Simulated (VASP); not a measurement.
# NaAg2 (Fd-3m) in VASP: single point with r2SCAN

Aim: the single point of NaAg2 with r2SCAN.

Everything below comes from runs of VASP 6.6.1. Logs are shortened: lines on timing, memory, paths and dates and some standing lists are left out, and cuts for length are marked.

### Step 1. The cell of the first run

Symmetry: Fd-3m, No. 227, cubic system. The conventional cell has a = 8.021 Å, b = 8.021 Å, c = 8.021 Å, α = 90.00°, β = 90.00°, γ = 90.00°. Within 3.7 Å of Ag (site symmetry -3m) lie 6 Ag at 2.84 Å and 6 Na at 3.33 Å. Na (site symmetry -43m) has 12 Ag at 3.33 Å and 4 Na at 3.47 Å within 4.4 Å.

### Step 2. Single point, r2SCAN

Contents of POSCAR:

```
NaAg2
1.0
    0.0000000000      4.0106670000      4.0106670000
    4.0106670000      0.0000000000      4.0106670000
    4.0106670000      4.0106670000      0.0000000000
Ag Na
4 2
Direct
    0.6250000000      0.6250000000      0.6250000000
    0.1250000000      0.6250000000      0.6250000000
    0.6250000000      0.6250000000      0.1250000000
    0.6250000000      0.1250000000      0.6250000000
    0.0000000000      0.0000000000      0.0000000000
    0.2500000000      0.2500000000      0.2500000000
```

Contents of INCAR.step1:

```
SYSTEM = NaAg2
PREC = Accurate
ENCUT = 550
ISMEAR = -1
SIGMA = 0.1
LREAL = .FALSE.
LASPH = .TRUE.
NELM = 120
NBANDS = 38
GGA = PE
ALGO = Normal
EDIFF = 1E-5
LWAVE = .TRUE.
LCHARG = .FALSE.
GGA_COMPAT = .FALSE.
```

Contents of INCAR.step2:

```
SYSTEM = NaAg2
PREC = Accurate
ENCUT = 550
EDIFF = 1E-6
ISMEAR = -1
SIGMA = 0.1
LREAL = .FALSE.
LASPH = .TRUE.
NELM = 120
ALGO = Normal
ISIF = 2
LWAVE = .FALSE.
LCHARG = .FALSE.
METAGGA = R2SCAN
LMIXTAU = .TRUE.
NBANDS = 38
ISTART = 1
GGA_COMPAT = .FALSE.
```

Contents of KPOINTS:

```
Automatic mesh
0
G
  7 7 7
  0 0 0
```

Potentials or basis: VASP PAW PBE potentials, release 64 (Ag, Na_pv).

Run with:

```console
$ cat potpaw_PBE.64/Ag/POTCAR potpaw_PBE.64/Na_pv/POTCAR > POTCAR
$ cp INCAR.step1 INCAR
$ mpirun -np 1 vasp_std > vasp.out
$ cp INCAR.step2 INCAR
$ mpirun -np 1 vasp_std > vasp.out
```

OUTCAR:

```text
SYSTEM = NaAg2
   PREC = Accurate
   ENCUT = 550
   EDIFF = 1E-6
   ISMEAR = -1
   LREAL = .FALSE.
   LASPH = .TRUE.
   NELM = 120
   ISIF = 2
   METAGGA = R2SCAN
   ISTART = 1

 ion  position               nearest neighbor table
   1  0.625  0.625  0.625-   2 2.84   3 2.84   4 2.84   3 2.84   4 2.84   2 2.84
   2  0.125  0.625  0.625-   1 2.84   3 2.84   4 2.84   1 2.84   3 2.84   4 2.84
   3  0.625  0.625  0.125-   1 2.84   1 2.84   2 2.84   4 2.84   4 2.84   2 2.84
   4  0.625  0.125  0.625-   1 2.84   3 2.84   1 2.84   2 2.84   3 2.84   2 2.84
   5  0.000  0.000  0.000-
   6  0.250  0.250  0.250-

  LATTYP: Found a face centered cubic cell.
 ALAT       =     8.0213340000

  Lattice vectors:

 A1 = (   0.0000000000,   4.0106670000,   4.0106670000)
 A2 = (   4.0106670000,   0.0000000000,   4.0106670000)
 A3 = (   4.0106670000,   4.0106670000,   0.0000000000)

Analysis of symmetry for initial positions (statically):
=====================================================================
 Subroutine PRICEL returns:
 Original cell was already a primitive cell.

 Routine SETGRP: Setting up the symmetry group for a
 face centered cubic supercell.

 Subroutine GETGRP returns: Found 48 space group operations
 (whereof 24 operations were pure point group operations)
 out of a pool of 48 trial point group operations.

The static configuration has the point symmetry T_d .
 The point group associated with its full space group is O_h .

Analysis of symmetry for dynamics (positions and initial velocities):
=====================================================================
 Subroutine PRICEL returns:
 Original cell was already a primitive cell.

 Routine SETGRP: Setting up the symmetry group for a
 face centered cubic supercell.

 Subroutine GETGRP returns: Found 48 space group operations
 (whereof 24 operations were pure point group operations)
 out of a pool of 48 trial point group operations.

The dynamic configuration has the point symmetry T_d .
 The point group associated with its full space group is O_h .

 Subroutine INISYM returns: Found 48 space group operations
 (whereof 24 operations are pure point group operations),
 and found     1 'primitive' translations

----------------------------------------------------------------------------------------

                                     Primitive cell

  volume of cell :     129.0268

  direct lattice vectors                    reciprocal lattice vectors
     0.000000000  4.010667000  4.010667000    -0.124667543  0.124667543  0.124667543
     4.010667000  0.000000000  4.010667000     0.124667543 -0.124667543  0.124667543
     4.010667000  4.010667000  0.000000000     0.124667543  0.124667543 -0.124667543

  length of vectors
     5.671939666  5.671939666  5.671939666     0.215930518  0.215930518  0.215930518

  position of ions in fractional coordinates (direct lattice)
     0.625000000  0.625000000  0.625000000
     0.125000000  0.625000000  0.625000000
     0.625000000  0.625000000  0.125000000
     0.625000000  0.125000000  0.625000000
     0.000000000  0.000000000  0.000000000
     0.250000000  0.250000000  0.250000000

  ion indices of the primitive-cell ions
   primitive index   ion index
                 1           1
                 2           2
                 3           3
                 4           4
                 5           5
                 6           6

----------------------------------------------------------------------------------------

 KPOINTS: Automatic mesh

Automatic generation of k-mesh.
 Grid dimensions read from file:
 generate k-points for:    7    7    7

 Generating k-lattice:

  Cartesian coordinates                     Fractional coordinates (reciprocal lattice)
    -0.017809649  0.017809649  0.017809649     0.142857143  0.000000000  0.000000000
     0.017809649 -0.017809649  0.017809649     0.000000000  0.142857143  0.000000000
     0.017809649  0.017809649 -0.017809649     0.000000000  0.000000000  0.142857143

  Length of vectors
     0.030847217  0.030847217  0.030847217

  Shift w.r.t. Gamma in fractional coordinates (k-lattice)
     0.000000000  0.000000000  0.000000000

 Subroutine IBZKPT returns following result:
 ===========================================

 Found     20 irreducible k-points:

 Following reciprocal coordinates:
            Coordinates               Weight
  0.000000  0.000000  0.000000      1.000000
  0.142857  0.000000  0.000000      8.000000
  0.285714  0.000000  0.000000      8.000000
  0.428571  0.000000  0.000000      8.000000
  0.142857  0.142857  0.000000      6.000000
  0.285714  0.142857  0.000000     24.000000
[... 12 lines left out ...]
 -0.428571  0.428571  0.142857     24.000000
 -0.285714  0.428571  0.142857     24.000000
   k-points           NKPTS =     20   k-points in BZ     NKDIM =     20   number of bands    NBANDS=     38
   number of dos      NEDOS =    301   number of ions     NIONS =      6
   total plane-waves  NPLWV = 110592
   dimension x,y,z NGX =    48 NGY =   48 NGZ =   48
   dimension x,y,z NGXF=    96 NGYF=   96 NGZF=   96
   ions per type =               4   2
   NGX,Y,Z   is equivalent  to a cutoff of  14.07, 14.07, 14.07 a.u.
   NGXF,Y,Z  is equivalent  to a cutoff of  28.14, 28.14, 28.14 a.u.
 SYSTEM =  NaAg2
   PREC   = accura    normal or accurate (medium, high low for compatibility)
   ISTART =      1    job   : 0-new  1-cont  2-samecut
   ICHARG =      0    charge: 1-file 2-atom 10-const
   ISPIN  =      1    spin polarized calculation?
   LNONCOLLINEAR =      F non collinear calculations
   LSORBIT =      F    spin-orbit coupling
   LASPH  =      T    aspherical Exc in radial PAW
   ENCUT  =  550.0 eV  40.42 Ry    6.36 a.u.  10.85 10.85 10.85*2*pi/ulx,y,z
   NELM   =    120;   NELMIN=  2; NELMDL=  0     # of ELM steps
   EDIFF  = 0.1E-05   stopping-criterion for ELM
   LREAL  =      F    real-space projection
   EDIFFG = 0.1E-04   stopping-criterion for IOM
   NSW    =      0    number of steps for IOM
   IBRION =     -1    ionic relax: 0-MD 1-quasi-New 2-CG
   NFREE  =      0    steps in history (QN), initial steepest desc. (CG)
   ISIF   =      2    stress and relaxation
   ISYM   =      2    0-nonsym 1-usesym 2-fastsym
   POTIM  = 0.5000    time-step for ionic-motion
   TEBEG  =    0.0;   TEEND  =   0.0 temperature during run
   PSTRESS=    0.0 pullay stress
   NELECT =      58.0000    total number of electrons
   NUPDOWN=      -1.0000    fix difference up-down
   EMIN   =  10.00;   EMAX   =-10.00  energy-range for DOS
   EFERMI =   0.00;   METHOD = LEGACY
   ISMEAR =    -1;   SIGMA  =   0.10  broadening in eV -4-tet -1-fermi 0-gaus
   EFERMI_NEDOS =   21; number of points for ismear=-14 and -15
   IALGO  =     38    algorithm
   IMIX   =      4    mixing-type and parameters
     AMIX     =   0.40;   BMIX     =  1.00
     AMIX_MAG =   1.60;   BMIX_MAG =  1.00
  volume/ion in A,a.u.               =      21.50       145.12
  Fermi-wavevector in a.u.,A,eV,Ry     =   1.254077  2.369862 21.398009  1.572709
  Thomas-Fermi vector in A             =   2.387899
   LORBIT       =      0    0 simple, 1 ext, 2 COOP (PROOUT), +10 PAW based schemes
   METAGGA = R2SCAN    functional components
   LHFCALC =     F    Hartree Fock is set to
   AEXX    =    0.0000 exact exchange contribution
   IVDW    =     0    specifies the selected vdW correction
   LEPSILON=     F    determine dielectric tensor
   LRPA    =     F    only Hartree local field effects (RPA)
 non-spin polarized calculation
  energy-cutoff  :      550.00
  volume of cell :      129.03
 maximum number of plane-waves:      3796
 NGX is ok and might be reduce to    48
   NGX = 21   NGY = 21   NGZ = 21

 number of electron      58.0000022 magnetization

 Free energy of the ion-electron system (eV)
  ---------------------------------------------------
  ext. energy  EPLUGINS =         0.00000000
  ---------------------------------------------------
  free energy    TOTEN  =       -93.01828776 eV

  energy without entropy =      -92.96339596  energy(sigma->0) =      -92.99084186

 E-fermi :   4.6368     XC(G=0): -10.4333

 val. band max:        4.6216258209   @ k =  -0.4286   0.2857   0.1429
 cond. band min:       4.7829028382   @ k =   0.4286   0.4286   0.0000
 fundamental gap:      0.1612770173
 Fermi energy:         4.6367628719

 k-point     1 :       0.0000    0.0000    0.0000
  band No.  band energies     occupation
      1     -20.8175      2.00000
      2     -20.8175      2.00000
      3     -20.8175      2.00000
      4     -20.7982      2.00000
      5     -20.7982      2.00000
      6     -20.7982      2.00000
[... 30 lines left out ...]
     37      10.0607      0.00000
     38      11.5484      0.00000

 k-point     2 :       0.1429    0.0000    0.0000
  band No.  band energies     occupation
      1     -20.8179      2.00000
      2     -20.8179      2.00000
      3     -20.8174      2.00000
      4     -20.7985      2.00000
      5     -20.7978      2.00000
      6     -20.7978      2.00000
[... 30 lines left out ...]
     37      10.6521      0.00000
     38      11.0441      0.00000

 k-point     3 :       0.2857    0.0000    0.0000
  band No.  band energies     occupation
      1     -20.8188      2.00000
      2     -20.8188      2.00000
      3     -20.8173      2.00000
      4     -20.7988      2.00000
      5     -20.7970      2.00000
      6     -20.7970      2.00000
[... 30 lines left out ...]
     37      11.1236      0.00000
     38      12.6673      0.00000

 k-point     4 :       0.4286    0.0000    0.0000
  band No.  band energies     occupation
      1     -20.8194      2.00000
      2     -20.8194      2.00000
      3     -20.8174      2.00000
      4     -20.7989      2.00000
      5     -20.7963      2.00000
      6     -20.7963      2.00000
[... 30 lines left out ...]
     37      12.1839      0.00000
     38      12.8564      0.00000
[... 539 lines left out ...]
      4     -20.8032      2.00000
      5     -20.7953      2.00000
      6     -20.7943      2.00000
[... 30 lines left out ...]
     37      11.6934      0.00000
     38      13.3422      0.00000

 k-point    19 :      -0.4286    0.4286    0.1429
  band No.  band energies     occupation
      1     -20.8218      2.00000
      2     -20.8214      2.00000
      3     -20.8102      2.00000
      4     -20.8059      2.00000
      5     -20.7945      2.00000
      6     -20.7942      2.00000
[... 30 lines left out ...]
     37      12.7164      0.00000
     38      12.8417      0.00000

 k-point    20 :      -0.2857    0.4286    0.1429
  band No.  band energies     occupation
      1     -20.8222      2.00000
      2     -20.8213      2.00000
      3     -20.8100      2.00000
      4     -20.8060      2.00000
      5     -20.7946      2.00000
      6     -20.7939      2.00000
[... 30 lines left out ...]
     37      12.9370      0.00000
     38      13.1000      0.00000

------------------------ aborting loop because EDIFF is reached ----------------------------------------

  FORCE on cell =-STRESS in cart. coord.  units (eV):
  Direction    XX          YY          ZZ          XY          YZ          ZX
  --------------------------------------------------------------------------------------
  -------------------------------------------------------------------------------------
  Total       -1.6106476     -1.6106476     -1.6106476      0.0000000     -0.0000000     -0.0000000
  in kB      -20.0000598    -20.0000598    -20.0000598      0.0000000     -0.0000000     -0.0000000
  external PRESSURE =     -20.0000598 kB  Pullay stress =       0.0000000 kB

 VOLUME and BASIS-vectors are now :
 -----------------------------------------------------------------------------
  energy-cutoff  :      550.00
  volume of cell :      129.03
      direct lattice vectors                 reciprocal lattice vectors
     0.000000000  4.010667000  4.010667000    -0.124667543  0.124667543  0.124667543
     4.010667000  0.000000000  4.010667000     0.124667543 -0.124667543  0.124667543
     4.010667000  4.010667000  0.000000000     0.124667543  0.124667543 -0.124667543

 POSITION                                       TOTAL-FORCE (eV/Angst)
 -----------------------------------------------------------------------------------
      5.01333      5.01333      5.01333         0.000000     -0.000000     -0.000000
      5.01333      3.00800      3.00800         0.000000     -0.000000     -0.000000
      3.00800      3.00800      5.01333         0.000000     -0.000000     -0.000000
      3.00800      5.01333      3.00800         0.000000     -0.000000     -0.000000
      0.00000      0.00000      0.00000        -0.000000     -0.000000     -0.000000
      2.00533      2.00533      2.00533         0.000000      0.000000      0.000000
 -----------------------------------------------------------------------------------
    total drift:                                0.000000      0.000000     -0.000000

  FREE ENERGIE OF THE ION-ELECTRON SYSTEM (eV)
  ---------------------------------------------------
  free  energy   TOTEN  =       -93.0182877622 eV

  energy  without entropy=      -92.9633959560  energy(sigma->0) =      -92.99084186
```

Run time: 7.2 min. Hardware: 1 thread of Intel Xeon 8481C, shared host; peak memory 0.4 GiB.

Results:

```yaml
Free_energy: -93.0183 eV
Pressure: -2.0 GPa
Band_gap_on_the_k_mesh: zero (bands 29 and 30 overlap by 1.90 eV)
```

Caveat: the PAW data sets were made with another functional, which shifts forces and pressure a little.

The gap in the log of VASP goes by the Fermi energy; the results here count the filled bands.